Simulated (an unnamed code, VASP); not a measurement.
## Cross-check of SiP2 (SiP2 monolayer (from Pbam)) between VASP and the unnamed code

Aim: how closely do two programs agree when they are given the same cell, functional and k mesh? The structure shown is the end of the unnamed-code relaxation below.

Program: the unnamed code. Level of theory: plane waves, with VASP 6.6.1 beside it; PBEsol. Results are calculated unless marked as measured.

## (1) The starting structure

The cell holds 12 atoms: 4 Si and 8 P. Cell: a = 3.421 Å, b = 9.862 Å, c = 35.024 Å, α = 90.0°, β = 90.0°, γ = 90.0°. Vacuum lies along c. The height across the vacuum is the one that the program set for its solve, not the one typed.

## (2) the unnamed code: relaxation, PBEsol

The unnamed code runs on its PAW soft_1 files.

This run makes the geometry at which the two programs are then compared.

File input.yaml:

```yaml
crystal:
  lattice:
    - [3.440678, 0.0, 0.0]
    - [0.0, 10.194628, 0.0]
    - [0.0, 0.0, 29.612075]
  atoms:
    - { symbol: Si, position: [0.0, 0.0, 0.5455287] }
    - { symbol: Si, position: [1.0, 0.5, 0.4544713] }
    - { symbol: Si, position: [0.5, 0.7832487, 0.4909704] }
    - { symbol: Si, position: [0.5, 0.2832487, 0.5090296] }
    - { symbol: P, position: [1.0, 0.91721, 0.4749815] }
    - { symbol: P, position: [1.0, 0.41721, 0.5250185] }
    - { symbol: P, position: [1.0, 0.8292924, 0.5947599] }
    - { symbol: P, position: [1.0, 0.3292924, 0.4052401] }
    - { symbol: P, position: [0.5, 0.7142936, 0.5658715] }
    - { symbol: P, position: [0.5, 0.2142936, 0.4341285] }
    - { symbol: P, position: [0.5, 0.6296147, 0.4360092] }
    - { symbol: P, position: [0.5, 0.1296147, 0.5639908] }
  periodic: [true, true, false]
basis:
  ecutwfc: 420
  xc_grid: 2
hamiltonian:
  xc: pbesol
  pseudopotentials: { kind: paw, paw: { folder: soft_1 }, xc_functional: pbe }
kpoints:
  mp_grid: { grid: [10, 4, 1] }
scf:
  occupations: { method: fermi_dirac, width: 0.02 }
  max_iter: 80
relax:
  f_tol: 0.005
  max_steps: 60
  cell: {}
output:
  forces: true
checkpoint:
  write: "../cell.run"
  compress: false
  write_wavefunctions: false
  write_every: 100000
```

Run with:

```console
dft run input.yaml --threads 32 --pin off --max-ram 84787MiB --backend cuda --events-out ev --progress --plain --runs-dir out --max-vram 78GiB
```

What it wrote:

```text
Warning: crystal.periodic: the lattice vector that does not repeat stood 0.000° off the slab's normal, 29.612 Å along it as the deck builds it. The run solves the slab on a vector along the normal, 35 [...]
crystal.periodic: the lattice vector that does not repeat stood 0.000° off the slab's normal, 29.612 Å along it as the deck builds it. The run solves the slab on a vector along the normal, 35.024 Å lo [...]
Engine: dft, aarch64-unknown-linux-gnu
[...]
SCF 1 converged in 10 iterations: F = -8407.556924 eV  dr2 = 3.78e-8
[...]
relax step   2: F+E_penalty+E_count = -8407.59135564 eV  Δ(F+E_penalty+E_count) = -3.443e-2 eV  max|allowed force component| = 1.067e-1 eV/Å  Δτ_max = 0.0687 Å  P = +0.167 N/m  Ω = 1204.710 Å³  energy [...]
[...]
SCF 4 converged in 8 iterations: F = -8407.611317 eV  dr2 = 5.58e-8
[...]
SCF 7 converged in 6 iterations: F = -8407.614091 eV  dr2 = 1.51e-9
[...]
relax step   8: F+E_penalty+E_count = -8407.61375935 eV  Δ(F+E_penalty+E_count) = +3.321e-4 eV  max|allowed force component| = 3.837e-3 eV/Å  Δτ_max = 0.0000 Å  P = -0.003 N/m  Ω = 1181.530 Å³  fix =  [...]
[...]
--- Per-component energies (eV) ---
[...]
--- Forces (eV/Å), atoms counted from 1 ---
[...]
--- 2D stress c σ (N/m, compression-positive) ---
[...]
P = ½ c Tr σ = -0.0029 N/m
--- Band table (eV; the first three rows and the last of 18) ---
[...]
--- Relaxed structure (7 steps of the walk, 7 accepted, 1 SCFs on fresh bases) ---
[...]
```

Run time: 11 s. Hardware: 1 × NVIDIA GB200 (shared by up to 2 runs) with 32 threads of Arm Neoverse V2, shared host; peak memory 1.2 GiB.

## (3) VASP: single point, PBEsol

The same cell, functional, mesh and smearing now go to VASP, with its own data sets.

Lines of VASP's logs that name or quote its potential files are left out.

File INCAR:

```
SYSTEM = SiP2
PREC = Accurate
ENCUT = 400
EDIFF = 1E-06
NELM = 120
ISMEAR = -1
SIGMA = 0.02
LREAL = .FALSE.
ALGO = Normal
GGA = PS
NBANDS = 40
LORBIT = 11
LWAVE = .FALSE.
LCHARG = .FALSE.
ISIF = 2
LDIPOL = .TRUE.
IDIPOL = 3
DIPOL = 0.5 0.5 0.423
LVHAR = .TRUE.
LASPH = .TRUE.
GGA_COMPAT = .FALSE.
EFERMI = MIDGAP
NELMDL = -8
KPAR = 2
```

File POSCAR:

```
SiP2
1.0
    3.4205057981      0.0000000000      0.0000000000
    0.0000000000      9.8624978910      0.0000000000
    0.0000000000      0.0000000000     35.0241490632
Si P
4 8
Direct
    0.0000000000      0.0014397770      0.4620675846
    0.0000000000      0.5014397770      0.3834083453
    0.5000000000      0.7864444508      0.4136311994
    0.5000000000      0.2864444508      0.4318447306
    0.0000000000      0.9286224080      0.4010457482
    0.0000000000      0.4286224080      0.4444301818
    0.0000000000      0.8200970876      0.5017909556
    0.0000000000      0.3200970876      0.3436849744
    0.5000000000      0.7031042225      0.4757942809
    0.5000000000      0.2031042225      0.3696816490
    0.5000000000      0.6339514542      0.3653255038
    0.5000000000      0.1339514542      0.4801504262
```

File KPOINTS:

```
Automatic mesh
0
Gamma
10 4 1
0 0 0
```

The projector-augmented-wave data sets are Si and P (PBE family, release 64).

Run with:

```console
mpirun -np 2 vasp_std
```

What it wrote:

```text
[banner, memory and clock lines left out]
running    2 mpi-ranks, on    1 nodes
 distrk:  each k-point on    1 cores,    2 groups
 distr:  one band on    1 cores,    1 groups

 POSCAR found type information on POSCAR SiP
 POSCAR found :  2 types and      12 ions
|                                                                             |
|               ----> ADVICE to this user running VASP <----                  |
|                                                                             |
|     You enforced a specific xc type in the INCAR file but a different       |
|     [... a line on the potential file left out ...]
|     I HOPE YOU KNOW WHAT YOU ARE DOING!                                     |
|                                                                             |

 LDA part: xc-table for (Slater+PW92), standard interpolation
 POSCAR, INCAR and KPOINTS ok, starting setup
 FFT: planning ... GRIDC
 FFT: planning ... GRID_SOFT
 FFT: planning ... GRID
 WAVECAR not read
 entering main loop
       N       E                     dE             d eps       ncg     rms          rms(c)
DAV:   1     0.383899757268E+03    0.38390E+03   -0.14353E+04  1456   0.772E+02
DAV:   2    -0.145193285966E+02   -0.39842E+03   -0.38041E+03  2184   0.174E+02
DAV:   3    -0.696932306142E+02   -0.55174E+02   -0.54771E+02  1736   0.699E+01
DAV:   4    -0.717885159848E+02   -0.20953E+01   -0.20860E+01  2040   0.172E+01
DAV:   5    -0.718484109627E+02   -0.59895E-01   -0.59822E-01  2104   0.266E+00
DAV:   6    -0.718506074247E+02   -0.21965E-02   -0.21958E-02  2136   0.481E-01
DAV:   7    -0.718507233941E+02   -0.11597E-03   -0.11596E-03  2168   0.942E-02
DAV:   8    -0.718507281515E+02   -0.47574E-05   -0.47571E-05  1976   0.175E-02    0.155E+01
DAV:   9    -0.707753820124E+02    0.10753E+01   -0.10224E+00  1776   0.375E+00    0.886E+00
DAV:  10    -0.704450146363E+02    0.33037E+00   -0.15343E+00  1856   0.425E+00    0.135E+00
DAV:  11    -0.704398835912E+02    0.51310E-02   -0.17775E-01  1768   0.176E+00    0.111E+00
DAV:  12    -0.704398241397E+02    0.59451E-04   -0.11000E-02  1952   0.411E-01    0.721E-01
DAV:  13    -0.704362774989E+02    0.35466E-02   -0.10533E-02  1768   0.371E-01    0.201E-01
DAV:  14    -0.704364773145E+02   -0.19982E-03   -0.28731E-03  1992   0.192E-01    0.268E-01
[...]
DAV:  24    -0.704385703457E+02   -0.46918E-04   -0.10373E-06  1384   0.332E-03    0.316E-03
DAV:  25    -0.704386036977E+02   -0.33352E-04   -0.39783E-07  1256   0.201E-03    0.203E-03
DAV:  26    -0.704386254308E+02   -0.21733E-04   -0.45043E-07  1336   0.170E-03    0.362E-03
DAV:  27    -0.704386332872E+02   -0.78564E-05   -0.95912E-08  1176   0.108E-03    0.360E-03
DAV:  28    -0.704386356657E+02   -0.23785E-05   -0.52835E-08  1072   0.772E-04    0.109E-03
DAV:  29    -0.704386367933E+02   -0.11277E-05   -0.11496E-08  1024   0.435E-04    0.323E-04
DAV:  30    -0.704386387133E+02   -0.19200E-05   -0.17003E-08  1064   0.334E-04    0.175E-04
DAV:  31    -0.704386392767E+02   -0.56343E-06   -0.31356E-09  1016   0.187E-04
   1 F= -.70438639E+02 E0= -.70438639E+02  d E =-.430291E-15
```

Parts of OUTCAR (step 3):

```text
ion  position               nearest neighbor table
   1  0.000  0.001  0.462-  12 2.24  12 2.24   5 2.25   7 2.27
   2  0.000  0.501  0.383-  11 2.24  11 2.24   6 2.25   8 2.27
   3  0.500  0.786  0.414-   5 2.26   5 2.26  11 2.26   9 2.33
   4  0.500  0.286  0.432-   6 2.26   6 2.26  12 2.26  10 2.33
   5  0.000  0.929  0.401-   1 2.25   3 2.26   3 2.26
   6  0.000  0.429  0.444-   2 2.25   4 2.26   4 2.26
   7  0.000  0.820  0.502-   9 2.26   9 2.26   1 2.27
   8  0.000  0.320  0.344-  10 2.26  10 2.26   2 2.27
   9  0.500  0.703  0.476-   7 2.26   7 2.26   3 2.33
  10  0.500  0.203  0.370-   8 2.26   8 2.26   4 2.33
  11  0.500  0.634  0.365-   2 2.24   2 2.24   3 2.26
  12  0.500  0.134  0.480-   1 2.24   1 2.24   4 2.26

  LATTYP: Found a simple orthorhombic cell.
 ALAT       =     3.4205057981
 B/A-ratio  =     2.8833448832
 C/A-ratio  =    10.2394649010

 Subroutine GETGRP returns: Found  4 space group operations
 (whereof  2 operations were pure point group operations)

The static configuration has the point symmetry C_1h.
 The point group associated with its full space group is C_2v.

 Found     18 irreducible k-points:

   k-points           NKPTS =     18   k-points in BZ     NKDIM =     18   number of bands    NBANDS=     40

   dimension x,y,z NGX =    24 NGY =   64 NGZ =  240
   dimension x,y,z NGXF=    48 NGYF=  128 NGZF=  480

   ENCUT  =  400.0 eV  29.40 Ry    5.42 a.u.   5.58 16.08 57.12*2*pi/ulx,y,z

   NELECT =      56.0000    total number of electrons

 k-points in reciprocal lattice and weights: Automatic mesh
   0.00000000  0.00000000  0.00000000       0.025
   0.10000000  0.00000000  0.00000000       0.050
   0.20000000  0.00000000  0.00000000       0.050
   0.30000000  0.00000000  0.00000000       0.050
   0.40000000  0.00000000  0.00000000       0.050
   0.50000000  0.00000000  0.00000000       0.025
   0.00000000  0.25000000  0.00000000       0.050
   0.10000000  0.25000000  0.00000000       0.100
   0.20000000  0.25000000  0.00000000       0.100
[...]
0.40000000  0.50000000  0.00000000       0.050
   0.50000000  0.50000000  0.00000000       0.025

 dipolmoment           0.000000      0.000000      0.000000 electrons x Angstroem

 average (electrostatic) potential at core
       1 -92.3736       2 -92.3736       3 -92.4639       4 -92.4639       5 -91.1711
       6 -91.1711       7 -91.5850       8 -91.5850       9 -91.6411      10 -91.6411
      11 -91.1340      12 -91.1340

 E-fermi :  -2.6674

 k-point     1 :       0.0000    0.0000    0.0000
  band No.  band energies     occupation
    ...
     24      -4.5585      2.00000
     25      -4.4030      2.00000
     26      -4.1555      2.00000
     27      -3.9271      2.00000
     28      -3.3447      2.00000
     29      -1.9764      0.00000
     30      -1.9159      0.00000
     31      -1.0175      0.00000
     32      -0.6684      0.00000
     33      -0.4121      0.00000
    ...

 k-point     2 :       0.1000    0.0000    0.0000
  band No.  band energies     occupation
    ...
     24      -4.5286      2.00000
     25      -4.4457      2.00000
     26      -4.1711      2.00000
     27      -4.0811      2.00000
     28      -3.4064      2.00000
     29      -1.1503      0.00000
     30      -1.1488      0.00000
     31      -0.4452      0.00000
     32      -0.2727      0.00000
     33      -0.2473      0.00000
    ...

 k-point     3 :       0.2000    0.0000    0.0000
  band No.  band energies     occupation
    ...
     24      -4.6675      2.00000
     25      -4.4484      2.00000
     26      -4.3951      2.00000
     27      -3.9983      2.00000
     28      -3.7494      2.00000
     29      -1.3169      0.00000
     30      -0.9361      0.00000
     31      -0.5999      0.00000
     32      -0.2226      0.00000
     33      -0.1352      0.00000
    ...

  Total        0.0287849      0.0036858     -0.0325931      0.0000000      0.0000000      0.0000000
  in kB        0.0390328      0.0049981     -0.0441969      0.0000000      0.0000000      0.0000000
  external PRESSURE =      -0.0000553 kB  Pullay stress =       0.0000000 kB

  energy-cutoff  :      400.00
  volume of cell :     1181.53
      direct lattice vectors                 reciprocal lattice vectors
     3.420505798  0.000000000  0.000000000     0.292354423  0.000000000  0.000000000
     0.000000000  9.862497891  0.000000000     0.000000000  0.101394192  0.000000000
     0.000000000  0.000000000 35.024149063     0.000000000  0.000000000  0.028551729

 POSITION                                       TOTAL-FORCE (eV/Angst)
 -----------------------------------------------------------------------------------
      0.00000      0.01420     16.18352         0.000000      0.005213     -0.001865
      0.00000      4.94545     13.42855         0.000000      0.005213      0.001865
      1.71025      7.75631     14.48708         0.000000     -0.000564     -0.001194
      1.71025      2.82506     15.12499         0.000000     -0.000564      0.001194
      0.00000      9.15854     14.04629         0.000000     -0.004792      0.003705
      0.00000      4.22729     15.56579         0.000000     -0.004792     -0.003705
      0.00000      8.08821     17.57480         0.000000     -0.020786     -0.010938
      0.00000      3.15696     12.03727         0.000000     -0.020786      0.010938
      1.71025      6.93436     16.66429         0.000000      0.019763      0.014932
      1.71025      2.00311     12.94779         0.000000      0.019763     -0.014932
      1.71025      6.25234     12.79521         0.000000      0.001165     -0.002776
      1.71025      1.32110     16.81686         0.000000      0.001165      0.002776
 -----------------------------------------------------------------------------------
    total drift:                               -0.000000     -0.000244     -0.000011

  FREE ENERGIE OF THE ION-ELECTRON SYSTEM (eV)
  ---------------------------------------------------
  free  energy   TOTEN  =       -70.4386392767 eV

  energy  without entropy=      -70.4386392767  energy(sigma->0) =      -70.43863928

 vacuum level on the upper side and lower side of the slab         2.167         2.167

 total charge
# of ion       s       p       d       tot
------------------------------------------
    1        0.748   0.900   0.000   1.648
    2        0.748   0.900   0.000   1.648
    3        0.751   0.883   0.000   1.634
    4        0.751   0.883   0.000   1.634
    5        1.070   1.456   0.000   2.526
    6        1.070   1.456   0.000   2.526
    7        1.073   1.388   0.000   2.461
    8        1.073   1.388   0.000   2.461
    9        1.078   1.369   0.000   2.448
   10        1.078   1.369   0.000   2.448
   11        1.061   1.476   0.000   2.537
   12        1.061   1.476   0.000   2.537
--------------------------------------------------
tot         11.563  14.942   0.000  26.505

[... 3 further parts left out ...]
```

## (4) Comparison

Known differences besides the potentials themselves: the unnamed code cuts the interaction across the vacuum, VASP repeats the sheet with a dipole correction (LDIPOL); the cutoff is 420 eV in the unnamed code and 400 eV in VASP; the unnamed code makes its cores anew for this functional, VASP keeps those of its PBE data sets. Total energies have different zeros and are not compared.

Both answers:

| quantity | unnamed code | VASP | difference |
| --- | --- | --- | --- |
| gap on the k mesh (eV) | 1.324 | 1.355 | -0.030 |

The largest component of a force difference here is 19 meV/Å. A gap on the mesh is an upper bound, since the band edges may lie between its points. Where the cell holds vacuum, a pressure given here is an average over it and none of the material.

## (5) Summary of results

```
difference in gap on the k mesh (single point, PBEsol) : -0.030 eV
r.m.s. force difference (single point, PBEsol)         : 7.9 meV/Å
```

What this shows: The r.m.s. force difference is 7.9 meV/Å (single point, PBEsol), within the 12 meV/Å picked in this series as the mark of a large difference. Such differences can come from data sets, numerical settings and the points named under the comparisons, not from the functional's error against experiment.

[Lines on the potential files, build, host, timing and source positions are cut from VASP's logs without a mark.]

[Logs are printed without paths, hosts, clocks, repeated set-up lines and the standing remarks that a program may print on its own settings, such as how far it seeks lower states.]

[Hosts, paths, dates, database ids (printed as entryN), source tags and the programs' standing remarks are cut or masked in the printed files.]

[VASP runs that did not converge can be left out without a line of their own.]
